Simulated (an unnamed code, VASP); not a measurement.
# Cross-check of Al2O3 (R-3c) between VASP and the unnamed code, part 2 of 2

Wanted: the spread between two codes on one cell, functional and k mesh. The cell is taken from a series of runs on this material, whose earlier steps may have relaxed, scaled, displaced or heated it; both programs get it as it stands.

VASP 6.6.1 and the unnamed code.

So far: Set-up; VASP: relaxation of cell and atoms, PBE.

## (3) the unnamed code: relaxation of cell and atoms, PBE

Level of this step: the unnamed code beside VASP: Kohn-Sham DFT, plane waves, PBE (unnamed code).

The unnamed code runs on its default PAW (the set named soft_2) files.

The same cell, functional and mesh now go to the unnamed code.

The input, input.yaml:

```yaml
crystal:
  lattice:
    - [2.4025136, 1.3870919, 4.3720844]
    - [-2.4025136, 1.3870919, 4.3720844]
    - [0.0, -2.7741838, 4.3720844]
  atoms:
    - { symbol: Al, position: [0.647904, 0.647904, 0.647904] }
    - { symbol: Al, position: [0.852096, 0.852096, 0.852096] }
    - { symbol: Al, position: [0.147904, 0.147904, 0.147904] }
    - { symbol: Al, position: [0.352096, 0.352096, 0.352096] }
    - { symbol: O, position: [0.4438545, 0.0561455, 0.75] }
    - { symbol: O, position: [0.9438545, 0.25, 0.5561455] }
    - { symbol: O, position: [0.0561455, 0.75, 0.4438545] }
    - { symbol: O, position: [0.75, 0.4438545, 0.0561455] }
    - { symbol: O, position: [0.25, 0.5561455, 0.9438545] }
    - { symbol: O, position: [0.5561455, 0.9438545, 0.25] }
basis:
  ecutwfc: 420
  xc_grid: 2
hamiltonian:
  xc: pbe
kpoints:
  mp_grid: { grid: [7, 7, 7] }
scf:
  occupations: { method: fixed }
  max_iter: 100
relax:
  f_tol: 0.005
  max_steps: 60
  cell: {}
output:
  forces: true
  stress: true
checkpoint:
  write: "../cell.run"
  compress: false
  write_wavefunctions: false
  write_every: 100000
```

Launch:

```bash
$ dft run input.yaml --threads 32 --pin off --max-ram 131891MiB --backend cpu --events-out ev --progress --plain --runs-dir out
```

Numbers of over 12 decimals in the logs are rounded to 6 here.

The program printed:

```text
Engine: dft, aarch64-unknown-linux-gnu
Pseudopotentials: kind: paw
Pseudopotential: Al, paw, valence charge 3, recommended cutoff 420 eV (normal), Al.paw
Pseudopotential: O, paw, valence charge 6, recommended cutoff 420 eV (normal), O.paw
Functional definition: PBE
  parameter kappa = 0.804
  parameter beta = 0.066725
  exchange = pbe_x(kappa = kappa, mu = beta*pi^2/3)
  correlation = pbe_c(beta = beta)
Crystal: 10 atoms, lattice volume = 87.420 Å³
Basis set: ecut = 420 eV, 1707 PW (Γ), exchange–correlation on 72×72×72 points (8 copies of the dense FFT grid, shifted against one another)
Bands: 34, of which v1, the nominal top of the filled ones, is band 24 counted from 1 (23 counted from 0)
Symmetry: 12 space group operations
Space group: R-3c (ITA 167), of the structure as read, at distance tolerance 4.4e-5 Å
k-points: 44 of 343
Non-local potential: Al, projectors of the file, l = 0: 2, l = 1: 2, l = 2: 1
Non-local potential: O, projectors of the file, l = 0: 2, l = 1: 2, l = 2: 1
PAW form: soft (Blöchl's): semilocal exchange-correlation on the pseudo side does not see the compensation charge
PAW one-centre angular grid: Al, 110 points (default); XC on 64 Gauss nodes
PAW one-centre angular grid: O, 110 points (default); XC on 64 Gauss nodes
Initial density: superposition of atomic densities (neutral atoms: chi_scale 0, normalization atom), corrected by the library's trained network
Initial wavefunctions: pseudopotential atomic-orbital guess
Functional: x = pbe(κ = 0.804, μ = 0.219515), c = pbe(β = 0.066725)
SCF iter   1: F=—  HF=-5569.606320 eV  |Δ(HF+E_count)|=         —  Δρ=1.67e-3  dr2=1.27e-3  Hψ=5947
preconditioner: auto → Resta (q_TF=auto, 2.469 Å⁻¹)  ε∞=3.5  [insulator: Δε(μ)=5.871 eV  Ē_g=17.281 eV  n_scr=20 (ndim 8)  ℏωp=27.5 eV  f_vac=0.000  ε∞_Penn≈3.5]
SCF iter   2: F=—  HF=-5569.607999 eV  |Δ(HF+E_count)|=   1.68e-3  Δρ=8.65e-4  dr2=2.89e-4  Hψ=3001
SCF iter   3: F=—  HF=-5569.608601 eV  |Δ(HF+E_count)|=   6.03e-4  Δρ=2.21e-4  dr2=2.57e-5  Hψ=2206
automatic band count: iteration 3 solves 33 bands in place of 34: the levels show a gap, and the empty bands left out lie too high to hold charge; the band table lists the bands solved (type scf.n_extra_bands for more)
SCF iter   4: F=—  HF=-5569.608667 eV  |Δ(HF+E_count)|=   6.60e-5  Δρ=4.98e-5  dr2=1.19e-6  Hψ=2120
iter 5 did not close the SCF: its close was put off for the readings that it lacked (scf_convergence_deferred on its scf_iter line)
SCF iter   5: F=-5569.608668 eV  HF=-5569.608668 eV  |Δ(HF+E_count)|=   1.11e-6  Δρ=1.26e-5  dr2=7.13e-8  Hψ=2366
SCF iter   6: F=-5569.608668 eV  HF=-5569.608668 eV  |Δ(HF+E_count)|=   1.20e-8  Δρ=2.30e-6  dr2=2.70e-9  Hψ=4801
SCF 1 converged in 6 iterations: F = -5569.608668 eV  dr2 = 2.70e-9
  greatest PAW one-centre occupation: 0.858 electrons in one spin orbital (limit 2), on the O atom at site 8 (counted from 0), in its partial waves of l = 0
relax step   1: F+E_penalty+E_count = -5569.60866827 eV  Δ(F+E_penalty+E_count) = +0.000e0 eV  max|allowed force component| = 8.982e-3 eV/Å  Δτ_max = 0.0000 Å  P = +0.504 GPa  Ω = 87.420 Å³  (6 SCF iters, dr2 threshold 1.00e-7 eV, accepted)
[...]
relax step   2: F+E_penalty+E_count = -5569.60844141 eV  Δ(F+E_penalty+E_count) = +2.269e-4 eV  max|allowed force component| = 9.047e-3 eV/Å  Δτ_max = 0.0001 Å  P = +0.279 GPa  Ω = 87.501 Å³  energy of the carried Pulay correction = -4.313e-4 eV  (3 SCF iters, dr2 threshold 6.97e-7 eV, accepted)
[...]
relax step   3: F+E_penalty+E_count = -5569.60797140 eV  Δ(F+E_penalty+E_count) = +4.700e-4 eV  max|allowed force component| = 4.237e-3 eV/Å  Δτ_max = 0.0003 Å  P = -0.012 GPa  Ω = 87.606 Å³  energy of the carried Pulay correction = -9.962e-4 eV  (4 SCF iters, dr2 threshold 2.10e-7 eV, accepted)
[...]
relax step   4: F+E_penalty+E_count = -5569.60896746 eV  Δ(F+E_penalty+E_count) = -9.961e-4 eV  max|allowed force component| = 4.163e-3 eV/Å  Δτ_max = 0.0000 Å  P = +0.010 GPa  Ω = 87.606 Å³  stress off target by 2.03e-2 GPa  SCF on the basis re-selected at this cell (its energy is not comparable with the rows above)  (5 SCF iters)
basis re-selected at this cell: Δ(F+E_penalty+E_count) = -9.961e-4 eV, ΔP = +0.022 GPa vs the last step (what re-selecting the basis moved, of the pressure what is left beyond the Pulay correction that the steps carried, after the strain that the cell walked since its last selection, with what the two solves' SCF thresholds leave and, on support functions, any second-order correction that the steps lacked; it is no m
SCF converged after 5 iterations
Free energy (F): -5569.608967 eV
Harris-Foulkes:  -5569.608967 eV  (|F-HF|=6.82e-11)
Internal energy: -5569.608967 eV  (E = F + TS)
E sigma→0 (E₀):  -5569.608967 eV
Fermi energy:    7.358176 eV
--- Per-component energies (eV) ---
  E_band       = 52.927484
  E_kinetic    = 1178.336799
  E_local      = -2008.520920  (includes V_loc(G=0)·N_el)
  E_nonlocal   = 323.391774
  E_hartree    = 743.833709
  E_xc         = -612.292322
  E_vxc        = -695.390132  (∫ρ·V_xc dr)
  E_paw        = -2820.980513  (= ΣΔE_a)
  E_vpaw       = -232.572535  (= ΣTr[D̂ρ^β])
  E_aug_tail   = 0.015143  (compensation charges beyond the density's cutoff)
  E_ewald      = -2373.392638
  E_smearing   = -0.000000  (= −TS)
  E_closure    = 0.000000  (closes the sum)
  Σ components = -5569.608967   (vs F -5569.608967, Δ=0.00e0)
--- Forces (eV/Å), atoms counted from 1 ---
  atom   1  Al     0.00000000     0.00000000    -0.00416303
  atom   2  Al     0.00000000     0.00000000     0.00416303
  atom   3  Al    -0.00000000    -0.00000000    -0.00416303
  atom   4  Al    -0.00000000    -0.00000000     0.00416303
  atom   5  O     -0.00193656     0.00000000    -0.00000000
  atom   6  O     -0.00096828    -0.00167711     0.00000000
  [... 4 more lines of this table ...]
  max |Σ_I F_I| component: 4.92e-18 eV/Å
--- Stress (GPa, compression-positive) ---
        0.020273       0.000000      -0.000000
        0.000000       0.020273       0.000000
       -0.000000      -0.000000      -0.010591
  P = ⅓ Tr σ = 0.0100 GPa (0.100 kbar)
--- Relaxed structure (3 steps of the walk, 3 accepted, 1 SCFs on fresh bases) ---
  F+E_penalty+E_count = -5569.60896746 eV   max|allowed force component| = 4.163e-3 eV/Å   (the final SCF, on the basis selected at the relaxed cell)
  cell:  # Å, volume = 87.6061 Å³
    - [2.404280, 1.388112, 4.374957]
    - [-2.404280, 1.388112, 4.374957]
    - [0, -2.776223, 4.374957]
  atoms:
    - { symbol: Al, position: [0.647875, 0.647875, 0.647875] }
    - { symbol: Al, position: [0.852125, 0.852125, 0.852125] }
    - { symbol: Al, position: [0.147875, 0.147875, 0.147875] }
    - { symbol: Al, position: [0.352125, 0.352125, 0.352125] }
    - { symbol: O, position: [0.443836, 0.056164, 0.750000] }
    - { symbol: O, position: [0.943836, 0.250000, 0.556164] }
  [... 4 more lines of this table ...]
```

The job ended after 1.3 s (32 threads of Arm Neoverse V2, shared host; peak memory 0.67 GiB).

The column dr2 measures how far the density is from self-consistency, as an energy; F and HF (Harris–Foulkes) agree once it is small.

## (4) Comparison

Known differences besides the potentials themselves: fixed occupations in the unnamed code, narrow Gaussian smearing in VASP; the cutoff is 420 eV in the unnamed code and 600 eV in VASP; the unnamed code adds a Pulay correction to the stress that steers its cell, VASP none. Total energies have different zeros and are not compared.

The two programs side by side:

```tsv
quantity	unnamed code	VASP	difference
volume (Å³)	87.61	87.42	+0.21 %
edge a after relaxation, in the typed setting (Å)	5.181	5.178	+0.08 %
```

## (5) What came out

* difference in volume (relaxation of cell and atoms, PBE): 0.21 %

What this shows: The difference in volume is 0.21 % (relaxation of cell and atoms, PBE), within the 1.2 % picked in this series as the mark of a large difference, as far as the stopping tolerances let one tell. How closely two codes agree says nothing of how well the functional describes the real material.

[Lines on the potential files, build, host, timing and source positions are cut from VASP's logs without a mark.]

[Logs are printed without paths, hosts, clocks, repeated set-up lines and the standing remarks that a program may print on its own settings, such as how far it seeks lower states.]

[Hosts, paths, dates, database ids (printed as entryN), source tags and the programs' standing remarks are cut or masked in the printed files.]

[VASP runs that did not converge can be left out without a line of their own.]
